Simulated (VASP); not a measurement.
# MgTl (Pm-3m) in VASP: further runs, part 2 of 2

VASP 6.6.1.

## 4. Relaxation of the atoms, r2SCAN

This run uses another cell than the first one, of 23.45 Å³/atom.

Contents of POSCAR:

```
MgTl
1.0
    3.6064818100      0.0000000000      0.0000000000
    0.0000000000      3.6064818100      0.0000000000
    0.0000000000      0.0000000000      3.6064818100
Mg Tl
1 1
Direct
    0.0000000000      0.0000000000      0.0000000000
    0.5000000000      0.5000000000      0.5000000000
```

Contents of INCAR.step1:

```
SYSTEM = MgTl
PREC = Accurate
ENCUT = 520
ISMEAR = -1
SIGMA = 0.1
LREAL = .False.
LASPH = .True.
NELM = 100
GGA = PE
ALGO = Normal
EDIFF = 1E-4
LWAVE = .True.
LCHARG = .False.
```

Contents of INCAR.step2:

```
SYSTEM = MgTl
PREC = Accurate
ENCUT = 520
EDIFF = 1E-7
ISMEAR = -1
SIGMA = 0.1
LREAL = .False.
LASPH = .True.
NELM = 100
ALGO = Normal
ISIF = 2
LWAVE = .False.
LCHARG = .False.
METAGGA = R2SCAN
LMIXTAU = .True.
IBRION = 2
NSW = 50
EDIFFG = -0.01
ISTART = 1
```

Contents of KPOINTS:

```
Automatic mesh
0
Gamma
  9 9 9
  0 0 0
```

Potentials or basis: VASP PAW PBE potentials, release 64 (Mg, Tl_d).

Started as:

```
$ cat potpaw_PBE.64/Mg/POTCAR potpaw_PBE.64/Tl_d/POTCAR > POTCAR
$ cp INCAR.step1 INCAR
$ mpirun -np 1 vasp_std > vasp.out
$ cp INCAR.step2 INCAR
$ mpirun -np 1 vasp_std > vasp.out
```

OUTCAR:

```text
SYSTEM = MgTl
   PREC = Accurate
   ENCUT = 520
   EDIFF = 1E-7
   ISMEAR = -1
   LREAL = .False.
   LASPH = .True.
   NELM = 100
   ISIF = 2
   METAGGA = R2SCAN
   IBRION = 2
   NSW = 50
   EDIFFG = -0.01
   ISTART = 1

 ion  position               nearest neighbor table
   1  0.000  0.000  0.000-   2 3.12   2 3.12   2 3.12   2 3.12   2 3.12   2 3.12   2 3.12   2 3.12

   2  0.500  0.500  0.500-   1 3.12   1 3.12   1 3.12   1 3.12   1 3.12   1 3.12   1 3.12   1 3.12

  LATTYP: Found a simple cubic cell.
 ALAT       =     3.6064818100

  Lattice vectors:

 A1 = (   3.6064818100,   0.0000000000,   0.0000000000)
 A2 = (   0.0000000000,   3.6064818100,   0.0000000000)
 A3 = (   0.0000000000,   0.0000000000,   3.6064818100)

Analysis of symmetry for initial positions (statically):
=====================================================================
 Subroutine PRICEL returns:
 Original cell was already a primitive cell.

 Routine SETGRP: Setting up the symmetry group for a
 simple cubic supercell.

 Subroutine GETGRP returns: Found 48 space group operations
 (whereof 48 operations were pure point group operations)
 out of a pool of 48 trial point group operations.

The static configuration has the point symmetry O_h .

Analysis of symmetry for dynamics (positions and initial velocities):
=====================================================================
 Subroutine PRICEL returns:
 Original cell was already a primitive cell.

 Routine SETGRP: Setting up the symmetry group for a
 simple cubic supercell.

 Subroutine GETGRP returns: Found 48 space group operations
 (whereof 48 operations were pure point group operations)
 out of a pool of 48 trial point group operations.

The dynamic configuration has the point symmetry O_h .

 Subroutine INISYM returns: Found 48 space group operations
 (whereof 48 operations are pure point group operations),
 and found     1 'primitive' translations

----------------------------------------------------------------------------------------

                                     Primitive cell

  volume of cell :      46.9085

  direct lattice vectors                    reciprocal lattice vectors
     3.606481810  0.000000000  0.000000000     0.277278537  0.000000000  0.000000000
     0.000000000  3.606481810  0.000000000     0.000000000  0.277278537  0.000000000
     0.000000000  0.000000000  3.606481810     0.000000000  0.000000000  0.277278537

  length of vectors
     3.606481810  3.606481810  3.606481810     0.277278537  0.277278537  0.277278537

  position of ions in fractional coordinates (direct lattice)
     0.000000000  0.000000000  0.000000000
     0.500000000  0.500000000  0.500000000

  ion indices of the primitive-cell ions
   primitive index   ion index
                 1           1
                 2           2

----------------------------------------------------------------------------------------

 KPOINTS: Automatic mesh

Automatic generation of k-mesh.
 Grid dimensions read from file:
 generate k-points for:    9    9    9

 Generating k-lattice:

  Cartesian coordinates                     Fractional coordinates (reciprocal lattice)
     0.030808726  0.000000000  0.000000000     0.111111111  0.000000000  0.000000000
     0.000000000  0.030808726  0.000000000     0.000000000  0.111111111  0.000000000
     0.000000000  0.000000000  0.030808726     0.000000000  0.000000000  0.111111111

  Length of vectors
     0.030808726  0.030808726  0.030808726

  Shift w.r.t. Gamma in fractional coordinates (k-lattice)
     0.000000000  0.000000000  0.000000000

 Subroutine IBZKPT returns following result:
 ===========================================

 Found     35 irreducible k-points:

 Following reciprocal coordinates:
            Coordinates               Weight
  0.000000  0.000000  0.000000      1.000000
  0.111111  0.000000  0.000000      6.000000
  0.222222  0.000000  0.000000      6.000000
  0.333333  0.000000  0.000000      6.000000
  0.444444  0.000000  0.000000      6.000000
  0.111111  0.111111  0.000000     12.000000
[... 16 lines left out ...]
  0.333333  0.333333  0.111111     24.000000
  0.444444  0.333333  0.111111     48.000000
 [... further k-points ...]
   k-points           NKPTS =     35   k-points in BZ     NKDIM =     35   number of bands    NBANDS=     11
   number of dos      NEDOS =    301   number of ions     NIONS =      2
   total plane-waves  NPLWV =  21952
   dimension x,y,z NGX =    28 NGY =   28 NGZ =   28
   dimension x,y,z NGXF=    56 NGYF=   56 NGZF=   56
   ions per type =               1   1
   NGX,Y,Z   is equivalent  to a cutoff of  12.91, 12.91, 12.91 a.u.
   NGXF,Y,Z  is equivalent  to a cutoff of  25.81, 25.81, 25.81 a.u.
 SYSTEM =  MgTl
   PREC   = accura    normal or accurate (medium, high low for compatibility)
   ISTART =      1    job   : 0-new  1-cont  2-samecut
   ICHARG =      0    charge: 1-file 2-atom 10-const
   ISPIN  =      1    spin polarized calculation?
   LNONCOLLINEAR =      F non collinear calculations
   LSORBIT =      F    spin-orbit coupling
   LASPH  =      T    aspherical Exc in radial PAW
   ENCUT  =  520.0 eV  38.22 Ry    6.18 a.u.   6.71  6.71  6.71*2*pi/ulx,y,z
   NELM   =    100;   NELMIN=  2; NELMDL=  0     # of ELM steps
   EDIFF  = 0.1E-06   stopping-criterion for ELM
   LREAL  =      F    real-space projection
   EDIFFG = -.1E-01   stopping-criterion for IOM
   NSW    =     50    number of steps for IOM
   IBRION =      2    ionic relax: 0-MD 1-quasi-New 2-CG
   NFREE  =      1    steps in history (QN), initial steepest desc. (CG)
   ISIF   =      2    stress and relaxation
   ISYM   =      2    0-nonsym 1-usesym 2-fastsym
   POTIM  = 0.5000    time-step for ionic-motion
   TEBEG  =    0.0;   TEEND  =   0.0 temperature during run
   PSTRESS=    0.0 pullay stress
   NELECT =      15.0000    total number of electrons
   NUPDOWN=      -1.0000    fix difference up-down
   EMIN   =  10.00;   EMAX   =-10.00  energy-range for DOS
   EFERMI =   0.00;   METHOD = LEGACY
   ISMEAR =    -1;   SIGMA  =   0.10  broadening in eV -4-tet -1-fermi 0-gaus
   EFERMI_NEDOS =   21; number of points for ismear=-14 and -15
   IALGO  =     38    algorithm
   IMIX   =      4    mixing-type and parameters
     AMIX     =   0.40;   BMIX     =  1.00
     AMIX_MAG =   1.60;   BMIX_MAG =  1.00
  volume/ion in A,a.u.               =      23.45       158.28
  Fermi-wavevector in a.u.,A,eV,Ry     =   1.119493  2.115536 17.051709  1.253265
  Thomas-Fermi vector in A             =   2.256133
   LORBIT       =      0    0 simple, 1 ext, 2 COOP (PROOUT), +10 PAW based schemes
   METAGGA = R2SCAN    functional components
   LHFCALC =     F    Hartree Fock is set to
   AEXX    =    0.0000 exact exchange contribution
   IVDW    =     0    specifies the selected vdW correction
   LEPSILON=     F    determine dielectric tensor
   LRPA    =     F    only Hartree local field effects (RPA)
 conjugate gradient relaxation of ions
 non-spin polarized calculation
  energy-cutoff  :      520.00
  volume of cell :       46.91
 maximum number of plane-waves:      1281
 NGX is ok and might be reduce to    28
   NGX = 13   NGY = 13   NGZ = 13

 number of electron      14.9999996 magnetization

 Free energy of the ion-electron system (eV)
  ---------------------------------------------------
  ext. energy  EPLUGINS =         0.00000000
  ---------------------------------------------------
  free energy    TOTEN  =       -57.41214596 eV

  energy without entropy =      -57.38852281  energy(sigma->0) =      -57.40033438

 E-fermi :   5.8267     XC(G=0): -10.6205

 val. band max:        5.7761401962   @ k =   0.4444   0.3333   0.3333
 cond. band min:       5.8341513738   @ k =   0.2222   0.2222   0.2222
 fundamental gap:      0.0580111776
 Fermi energy:         5.8266904132

 k-point     1 :       0.0000    0.0000    0.0000
  band No.  band energies     occupation
      1      -6.5843      2.00000
      2      -6.5843      2.00000
      3      -6.1862      2.00000
      4      -6.1862      2.00000
      5      -6.1862      2.00000
      6      -4.5351      2.00000
      7       8.3692      0.00000
      8       8.3692      0.00000
      9       8.3692      0.00000
     10       9.9920      0.00000
     11      11.3372      0.00000
[... 309 lines left out ...]
 k-point    24 :       0.4444    0.3333    0.1111
  band No.  band energies     occupation
      1      -6.5296      2.00000
      2      -6.3834      2.00000
      3      -6.3450      2.00000
      4      -6.3061      2.00000
      5      -6.0703      2.00000
      6      -0.8910      2.00000
      7       2.3993      2.00000
      8       4.6364      1.99999
      9       7.5594      0.00000
     10      10.4455      0.00000
     11      12.4746      0.00000

 [... further k-points ...]
[... 5 lines left out ...]
  --------------------------------------------------------------------------------------
  -------------------------------------------------------------------------------------
  Total        0.1759996      0.1759996      0.1759996      0.0000000     -0.0000000      0.0000000
  in kB        6.0113371      6.0113371      6.0113371      0.0000000     -0.0000000      0.0000000
  external PRESSURE =       6.0113371 kB  Pullay stress =       0.0000000 kB

 VOLUME and BASIS-vectors are now :
 -----------------------------------------------------------------------------
  energy-cutoff  :      520.00
  volume of cell :       46.91
      direct lattice vectors                 reciprocal lattice vectors
     3.606481810  0.000000000  0.000000000     0.277278537  0.000000000  0.000000000
     0.000000000  3.606481810  0.000000000     0.000000000  0.277278537  0.000000000
     0.000000000  0.000000000  3.606481810     0.000000000  0.000000000  0.277278537

 POSITION                                       TOTAL-FORCE (eV/Angst)
 -----------------------------------------------------------------------------------
      0.00000      0.00000      0.00000         0.000000      0.000000      0.000000
      1.80324      1.80324      1.80324         0.000000      0.000000      0.000000
 -----------------------------------------------------------------------------------
    total drift:                                0.000000      0.000000      0.000000

  FREE ENERGIE OF THE ION-ELECTRON SYSTEM (eV)
  ---------------------------------------------------
  free  energy   TOTEN  =       -57.4121459558 eV

  energy  without entropy=      -57.3885228107  energy(sigma->0) =      -57.40033438

 reached required accuracy - stopping structural energy minimisation
```

Run time: 30 s. Hardware: 1 thread of Intel Xeon 6975P-C (Granite Rapids), shared host; peak memory 0.17 GiB.

Results:

```
Free energy             : -57.4121 eV
Pressure after relaxing : 0.6 GPa
Band gap on the k mesh  : zero (an odd number of electrons rules out a gap without spin polarisation)
```

Final structure:
```xyz
2
Lattice="3.6065 0.0000 0.0000 0.0000 3.6065 0.0000 0.0000 0.0000 3.6065" Properties=species:S:1:pos:R:3 pbc="T T T"
Mg    0.0000    0.0000    0.0000
Tl    1.8032    1.8032    1.8032
```

Caveat: the relaxation stopped at its first step, so nothing moved; the PAW data sets were made with another functional, which shifts forces and pressure a little; spin-orbit coupling is left out, which moves the levels of the heavy elements.

## 5. The runs side by side

```csv
cell,gap on the mesh (eV),pressure (GPa)
"atoms relaxed from a = 3.679 Å, 2 atoms",none,-1.7
"atoms relaxed from a = 3.702 Å, 2 atoms",none,-2.3
"atoms relaxed from a = 3.606 Å, 2 atoms",none,0.6
```

Alike in all rows: task relaxation of the atoms; level r2SCAN; potentials or basis VASP PAW PBE potentials, release 64 (Mg, Tl_d); no spin polarisation; k mesh 9 × 9 × 9; cutoff (eV) 520; smearing fermi-dirac 0.1 eV.

Caveats: the relaxation stopped at its first step, so nothing moved; the PAW data sets were made with another functional, which shifts forces and pressure a little; spin-orbit coupling is left out, which moves the levels of the heavy elements.

Absolute energies hang on the potentials; compare differences alone.

The gap in the log of VASP goes by the Fermi energy; the results here count the filled bands.